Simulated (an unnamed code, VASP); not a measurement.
# TaS2: VASP beside the unnamed code

Wanted: the spread between two codes on one cell, functional and k mesh. The cell is taken from a series of runs on this material, whose earlier steps may have relaxed, scaled, displaced or heated it; both programs get it as it stands.

Calculated with the unnamed code; plane waves, with VASP 6.6.1 beside it; PBEsol, spin-orbit coupling.

### 1. The structure

Symmetry: P-3m1, No. 164, trigonal system. Conventional cell: a = 3.350 Å, b = 3.350 Å, c = 5.860 Å, α = 90.00°, β = 90.00°, γ = 120.00°. Ta has 6 S at 2.43 Å nearest. S has 3 Ta at 2.43 Å nearest. Farther neighbours and most contacts between anions are not listed.

### 2. The unnamed code: relaxation of cell and atoms, PBEsol, spin-orbit coupling

The unnamed code runs on its fully relativistic PAW (standard-fr) files.

The relaxed volume is the usual yardstick between codes: in a stiff, nearly cubic crystal its relative difference is about their pressure difference at one cell divided by the bulk modulus.

File input.yaml:

```yaml
crystal:
  lattice:
    - [3.35, 0.0, 0.0]
    - [-1.675, 2.9011851027, 0.0]
    - [0.0, 0.0, 5.86]
  atoms:
    - { symbol: Ta, position: [0.0, 0.0, 0.0] }
    - { symbol: S, position: [0.3333333333, 0.6666666667, 0.25] }
    - { symbol: S, position: [0.6666666667, 0.3333333333, 0.75] }
kpoints:
  mp_grid: { grid: [12, 12, 6] }
hamiltonian:
  xc: pbesol
  pseudopotentials: { kind: paw_fr }
scf:
  occupations: { method: gaussian, width: 0.1 }
output:
  forces: true
  stress: true
  eigenvalues: true
magnetization:
  noncollinear: true
  spin_orbit: true
relax:
  adjacent_minimum: "off"
  f_tol: 0.005
  max_steps: 60
  cell: { stress_tol: 0.03 }
```

Command:

```
$ dft run input.yaml --threads 4 --pin off --max-ram 8192MiB --backend cpu --events-out ev --progress --plain --runs-dir out
```

Numbers of over 12 decimals in the logs are rounded to 6 here.

The program printed:

```text
Engine: dft, aarch64-unknown-linux-gnu
Pseudopotentials: kind: paw_fr
Pseudopotential: Ta, paw_fr, valence charge 13, recommended cutoff 420 eV (normal), Ta.paw#standard-fr
Pseudopotential: S, paw_fr, valence charge 6, recommended cutoff 420 eV (normal), S.paw#standard-fr
Functional definition: PBEsol
  exchange = pbesol_x
  correlation = pbesol_c
non-collinear run that drives no moment, with spin-orbit: no starting moment large enough to seed its density (crystal.atoms[].spin), no starting occupations that ask for one, no magnetisation constraint and no magnetic field, so the semilocal B_xc is pinned to zero
Crystal: 3 atoms, lattice volume = 56.953 Å³
Basis set: ecut = 420 eV, 1135 PW (Γ), exchange–correlation on 48×48×80 points (8 copies of the dense FFT grid, shifted against one another)
Bands: 34, of which v1, the nominal top of the filled ones, is band 25 counted from 1 (24 counted from 0)
Symmetry: 12 space group operations + 12 with time reversal
Magnetic group: BNS 164.86 (UNI 1316), of the structure as read, at distance tolerance 3.8e-5 Å
k-points: 100 of 864
Projection manifold: j_resolved (fully-relativistic pseudo-atomic orbitals)
Non-local potential: Ta, projectors of the file, l = 0: 3, l = 1: 4, l = 2: 4, l = 3: 2
Non-local potential: S, projectors of the file, l = 0: 2, l = 1: 4, l = 2: 4
PAW form: soft (Blöchl's): semilocal exchange-correlation on the pseudo side does not see the compensation charge
PAW frozen core: Ta, regenerated for the run's functional, and the local potential with it (the file was generated under x = pbe(κ = 0.804, μ = 0.219515), c = pbe(β = 0.066725))
PAW frozen core: S, regenerated for the run's functional, and the local potential with it (the file was generated under x = pbe(κ = 0.804, μ = 0.219515), c = pbe(β = 0.066725))
PAW one-centre angular grid: Ta, 590 points (default); XC on 64 Gauss nodes
PAW one-centre angular grid: S, 110 points (default); XC on 64 Gauss nodes
Initial density: superposition of atomic densities (chi_scale 0.1, normalization cell, long waves kept (reshape's long-wave potential 0.07 eV rms))
Initial wavefunctions: pseudopotential atomic-orbital guess
Functional: x = pbesol(κ = 0.804, μ = 0.123457), c = pbesol(β = 0.046)
SCF iter   1: F=—  HF=-11603.028836 eV  |F-HF|=—  |Δ(HF+E_count)|=         —  Δρ=5.71e-2  dr2=7.10e0  dr2_m=0.00e0 (ungated)  ethr=3.10e-3  |M|=0.00e0 ∫|m|=0.00e0 μB  |m|>n=0.0e0 m-floor=0.0e0 τ_xc=0.0e0  β_m=0.30  ⟨swp⟩=7.2  Hψ=9040  notcnv=0
preconditioner: auto → Kerker (q_TF=auto, 2.378 Å⁻¹)  [metal: Δε(μ)=0.010 eV  Ē_g=8.668 eV  σ=0.100 eV  W_gap=0.05  n_scr=10 (ndim 8)  ℏωp=20.3 eV  f_vac=0.000  D(μ)=2.48/eV (n_scr^D=22)]
spin=Noncollinear: Kerker preconditioning applied to the charge; magnetization (m_x, m_y, m_z) channels mix plain (no charge-response kernel on spin).
SCF iter   2: F=—  HF=-11602.370728 eV  |F-HF|=—  |Δ(HF+E_count)|=   6.58e-1  Δρ=3.84e-2  dr2=3.43e0  dr2_m=0.00e0 (ungated)  ethr=3.10e-3  |M|=0.00e0 ∫|m|=0.00e0 μB  |m|>n=0.0e0 m-floor=0.0e0 τ_xc=0.0e0  β_m=0.59  ⟨swp⟩=2.3  Hψ=2444  notcnv=0  defer=366
SCF iter   3: F=—  HF=-11601.691376 eV  |F-HF|=—  |Δ(HF+E_count)|=   6.79e-1  Δρ=1.06e-2  dr2=3.19e-1  dr2_m=0.00e0 (ungated)  ethr=3.10e-3  |M|=0.00e0 ∫|m|=0.00e0 μB  |m|>n=0.0e0 m-floor=0.0e0 τ_xc=0.0e0  β_m=0.69  ⟨swp⟩=2.6  Hψ=2569  notcnv=0  defer=366
SCF iter   4: F=—  HF=-11601.624486 eV  |F-HF|=—  |Δ(HF+E_count)|=   6.69e-2  Δρ=5.29e-3  dr2=3.21e-2  dr2_m=0.00e0 (ungated)  ethr=1.28e-3  |M|=0.00e0 ∫|m|=0.00e0 μB  |m|>n=0.0e0 m-floor=0.0e0 τ_xc=0.0e0  β_m=0.84  ⟨swp⟩=2.3  Hψ=2600  notcnv=0  defer=350
SCF iter   5: F=—  HF=-11601.622279 eV  |F-HF|=—  |Δ(HF+E_count)|=   2.21e-3  Δρ=1.24e-3  dr2=1.70e-3  dr2_m=0.00e0 (ungated)  ethr=1.28e-4  |M|=0.00e0 ∫|m|=0.00e0 μB  |m|>n=0.0e0 m-floor=0.0e0 τ_xc=0.0e0  β_m=0.92  ⟨swp⟩=2.3  Hψ=2207  notcnv=0  defer=350
SCF iter   6: F=—  HF=-11601.623221 eV  |F-HF|=—  |Δ(HF+E_count)|=   9.43e-4  Δρ=2.86e-4  dr2=6.01e-5  dr2_m=0.00e0 (ungated)  ethr=6.80e-6  |M|=0.00e0 ∫|m|=0.00e0 μB  |m|>n=0.0e0 m-floor=0.0e0 τ_xc=0.0e0  β_m=0.96  ⟨swp⟩=2.0  Hψ=2292  notcnv=0  defer=350
SCF iter   7: F=—  HF=-11601.623276 eV  |F-HF|=—  |Δ(HF+E_count)|=   5.42e-5  Δρ=8.43e-5  dr2=5.87e-6  dr2_m=0.00e0 (ungated)  ethr=2.40e-7  |M|=0.00e0 ∫|m|=0.00e0 μB  |m|>n=0.0e0 m-floor=0.0e0 τ_xc=0.0e0  β_m=0.98  ⟨swp⟩=2.0  Hψ=2272  notcnv=0  defer=350
SCF iter   8: F=—  HF=-11601.623283 eV  |F-HF|=—  |Δ(HF+E_count)|=   7.06e-6  Δρ=1.97e-5  dr2=3.28e-7  dr2_m=0.00e0 (ungated)  ethr=2.35e-8  |M|=0.00e0 ∫|m|=0.00e0 μB  |m|>n=0.0e0 m-floor=0.0e0 τ_xc=0.0e0  β_m=0.99  ⟨swp⟩=2.0  Hψ=2354  notcnv=0  defer=350
[...]
preconditioner: auto → Kerker (q_TF=auto, 2.381 Å⁻¹)  [metal: Δε(μ)=0.057 eV  Ē_g=8.865 eV  σ=0.100 eV  W_gap=0.30  n_scr=10 (ndim 8)  ℏωp=20.4 eV  f_vac=0.006  D(μ)=1.40/eV (n_scr^D=2)]
spin=Noncollinear: Kerker preconditioning applied to the charge; magnetization (m_x, m_y, m_z) channels mix plain (no charge-response kernel on spin).
[...]
Initial wavefunctions: pseudopotential atomic-orbital guess (no wavefunctions were taken with the density)
iter 1 solved again at ethr=1.33e-6 eV; its pass at ethr=3.10e-3 eV (dr2=3.32e-4 eV) is discarded
SCF iter   1: F=—  HF=-11601.689073 eV  |F-HF|=—  |Δ(HF+E_count)|=         —  Δρ=8.08e-5  dr2=9.23e-8  dr2_m=0.00e0 (ungated)  ethr=1.33e-6  |M|=0.00e0 ∫|m|=0.00e0 μB  |m|>n=0.0e0 m-floor=0.0e0 τ_xc=0.0e0  β_m=0.30  ⟨swp⟩=3.1  Hψ=12864  notcnv=0
eigensolver tolerance schedule: the retry pair's looser diagonalisation over-reported the residual by 3596.23 of it (diagonalisation noise at an unbounded share of the residual, at the tolerance the schedule requests for it); recorded, not acted on — ethr = c·dr2/N_el stays at c = 1.0e-1
preconditioner: auto → Kerker (q_TF=auto, 2.381 Å⁻¹)  [metal: Δε(μ)=0.057 eV  Ē_g=8.865 eV  σ=0.100 eV  W_gap=0.31  n_scr=10 (ndim 8)  ℏωp=20.4 eV  f_vac=0.006  D(μ)=1.40/eV (n_scr^D=4)]
spin=Noncollinear: Kerker preconditioning applied to the charge; magnetization (m_x, m_y, m_z) channels mix plain (no charge-response kernel on spin).
SCF iter   2: F=—  HF=-11601.689084 eV  |F-HF|=—  |Δ(HF+E_count)|=   1.13e-5  Δρ=5.69e-5  dr2=4.53e-8  dr2_m=0.00e0 (ungated)  ethr=3.69e-10  |M|=0.00e0 ∫|m|=0.00e0 μB  |m|>n=0.0e0 m-floor=0.0e0 τ_xc=0.0e0  β_m=0.64  ⟨swp⟩=2.9  Hψ=3241  notcnv=0
SCF iter   3: F=—  HF=-11601.689095 eV  |F-HF|=—  |Δ(HF+E_count)|=   1.03e-5  Δρ=6.29e-6  dr2=7.93e-9  dr2_m=0.00e0 (ungated)  ethr=1.81e-10  |M|=0.00e0 ∫|m|=0.00e0 μB  |m|>n=0.0e0 m-floor=0.0e0 τ_xc=0.0e0  β_m=0.57  ⟨swp⟩=2.0  Hψ=2368  notcnv=0
SCF iter   4: F=—  HF=-11601.689095 eV  |F-HF|=—  |Δ(HF+E_count)|=   1.08e-7  Δρ=1.14e-6  dr2=1.63e-9  dr2_m=0.00e0 (ungated)  ethr=3.17e-11  |M|=0.00e0 ∫|m|=0.00e0 μB  |m|>n=0.0e0 m-floor=0.0e0 τ_xc=0.0e0  β_m=0.66  ⟨swp⟩=1.0  Hψ=1700  notcnv=0
SCF iter   5: F=—  HF=-11601.689095 eV  |F-HF|=—  |Δ(HF+E_count)|=  1.75e-10  Δρ=2.51e-7  dr2=7.29e-11  dr2_m=0.00e0 (ungated)  ethr=6.50e-12  |M|=0.00e0 ∫|m|=0.00e0 μB  |m|>n=0.0e0 m-floor=0.0e0 τ_xc=0.0e0  β_m=0.83  ⟨swp⟩=2.2  Hψ=2478  notcnv=0
SCF iter   6: F=—  HF=-11601.689095 eV  |F-HF|=—  |Δ(HF+E_count)|=  3.27e-11  Δρ=1.42e-7  dr2=1.53e-11  dr2_m=0.00e0 (ungated)  ethr=1.00e-12  |M|=0.00e0 ∫|m|=0.00e0 μB  |m|>n=0.0e0 m-floor=0.0e0 τ_xc=0.0e0  β_m=0.91  ⟨swp⟩=2.0  Hψ=2068  notcnv=0
SCF iter   7: F=-11601.689095 eV  HF=-11601.689095 eV  |F-HF|=3.64e-12  |Δ(HF+E_count)|=  5.46e-12  Δρ=1.06e-7  dr2=1.01e-11  dr2_m=0.00e0 (ungated)  ethr=1.00e-12  |M|=0.00e0 ∫|m|=0.00e0 μB  |m|>n=0.0e0 m-floor=0.0e0 τ_xc=0.0e0  ⟨swp⟩=5.1  Hψ=6191  notcnv=0
SCF 6 converged in 7 iterations: F = -11601.689095 eV  dr2 = 1.01e-11
relax step   6: F+E_penalty+E_count = -11601.68909465 eV  Δ(F+E_penalty+E_count) = +3.313e-5 eV  max|allowed force component| = 9.488e-4 eV/Å  Δτ_max = 0.0000 Å  P = +0.008 GPa  Ω = 56.581 Å³  stress off target by 1.42e-2 GPa  SCF on the basis re-selected at this cell (its energy is not comparable with the rows above)  (7 SCF iters)
basis re-selected at this cell: Δ(F+E_penalty+E_count) = +3.313e-5 eV, ΔP = -0.001 GPa vs the last step (what re-selecting the basis moved, of the pressure what is left beyond the Pulay correction that the steps carried, after the strain that the cell walked since its last selection, with what the two solves' SCF thresholds leave and, on support functions, any second-order correction that the steps lacked; it is no m [...]
SCF converged after 7 iterations
Magnetization: |M| = 0.0000 μB,  M = (+0.0000, +0.0000, +0.0000) μB
Absolute magnetization: 0.0000 μB (∫|m|)
  site 0: m = (+0.0000, +0.0000, +0.0000) μB, |m| = 0.0000 μB  (R = 1.01 Å)
  site 1: m = (+0.0000, +0.0000, +0.0000) μB, |m| = 0.0000 μB  (R = 1.01 Å)
  site 2: m = (+0.0000, +0.0000, +0.0000) μB, |m| = 0.0000 μB  (R = 1.01 Å)
Free energy (F): -11601.689095 eV
Harris-Foulkes:  -11601.689095 eV  (|F-HF|=3.64e-12)
Internal energy: -11601.682086 eV  (E = F + TS)
E sigma→0 (E₀):  -11601.685590 eV
Entropy (-TS):   -0.007009 eV (-2.336 meV/atom)
Fermi energy:    10.628326 eV
--- Per-component energies (eV) ---
  E_band       = -186.411093
  E_kinetic    = 580.375186
  E_local      = -1373.417373  (includes V_loc(G=0)·N_el)
  E_nonlocal   = 71.018261
  E_hartree    = 519.905913
  E_xc         = -409.627668
  E_vxc        = -379.271472  (∫ρ·V_xc dr)
  E_paw        = -9459.954170  (= ΣΔE_a)
  E_vpaw       = -124.927631  (= ΣTr[D̂ρ^β])
  E_aug_tail   = 0.000142  (compensation charges beyond the density's cutoff)
  E_ewald      = -1530.324838
  E_core_change = 0.342462  (= ΣΔE_core)
  E_smearing   = -0.007009  (= −TS)
  E_closure    = -0.000000  (closes the sum)
  Σ components = -11601.689095   (vs F -11601.689095, Δ=0.00e0)
--- Forces (eV/Å), atoms counted from 1 ---
  atom   1  Ta     0.00000000     0.00000000     0.00000000
  atom   2  S      0.00000000    -0.00000000    -0.00094877
  atom   3  S     -0.00000000     0.00000000     0.00094877
  max |Σ_I F_I| component: 2.89e-19 eV/Å
--- Stress (GPa, compression-positive) ---
        0.004978       0.000000      -0.000000
        0.000000       0.004978       0.000000
       -0.000000       0.000000       0.014156
  P = ⅓ Tr σ = 0.0080 GPa (0.080 kbar)
--- Band table (eV; the first three rows and the last of 100) ---
  k-point 0: bands = [... 21 lower, 10.0608, 10.1877, 10.1877, 10.4749, 10.4749, 10.8529, 10.8529, 10.9684, ... 5 higher]
  k-point 1: bands = [... 21 lower, 10.0102, 10.1447, 10.1447, 10.7443, 10.7443, 10.8454, 10.8454, 11.1858, ... 5 higher]
  k-point 2: bands = [... 21 lower, 9.9295, 10.0617, 10.0617, 10.7920, 10.7920, 10.8302, 10.8302, 11.6056, ... 5 higher]
  k-point 99: bands = [... 21 lower, 7.1244, 7.1324, 7.1324, 11.8201, 11.8201, 11.9869, 11.9869, 12.3149, ... 5 higher]
--- Relaxed structure (5 steps of the walk, 4 accepted, 1 SCFs on fresh bases) ---
  F+E_penalty+E_count = -11601.68909465 eV   max|allowed force component| = 9.488e-4 eV/Å   (the final SCF, on the basis selected at the relaxed cell)
  cell:  # Å, volume = 56.5808 Å³
    - [3.317296, 0, 1.2589259362682816e-18]
    - [-1.658648, 2.872863, -6.294629681341423e-19]
    - [2.2021808914937307e-18, 0, 5.937042]
  atoms:
    - { symbol: Ta, position: [0, 0, 0] }
    - { symbol: S, position: [0.333333, 0.666667, 0.259480] }
    - { symbol: S, position: [0.666667, 0.333333, 0.740520] }
```

The job ended after 43 s (4 threads of Arm Neoverse V2, shared host; peak memory 0.69 GiB).

(Part 1 of 2 ends here.)

[Lines on the potential files, build, host, timing and source positions are cut from VASP's logs without a mark.]

[Logs are printed without paths, hosts, clocks, repeated set-up lines and the standing remarks that a program may print on its own settings, such as how far it seeks lower states.]

[Hosts, paths, dates, database ids (printed as entryN), source tags and the programs' standing remarks are cut or masked in the printed files.]

[VASP runs that did not converge can be left out without a line of their own.]
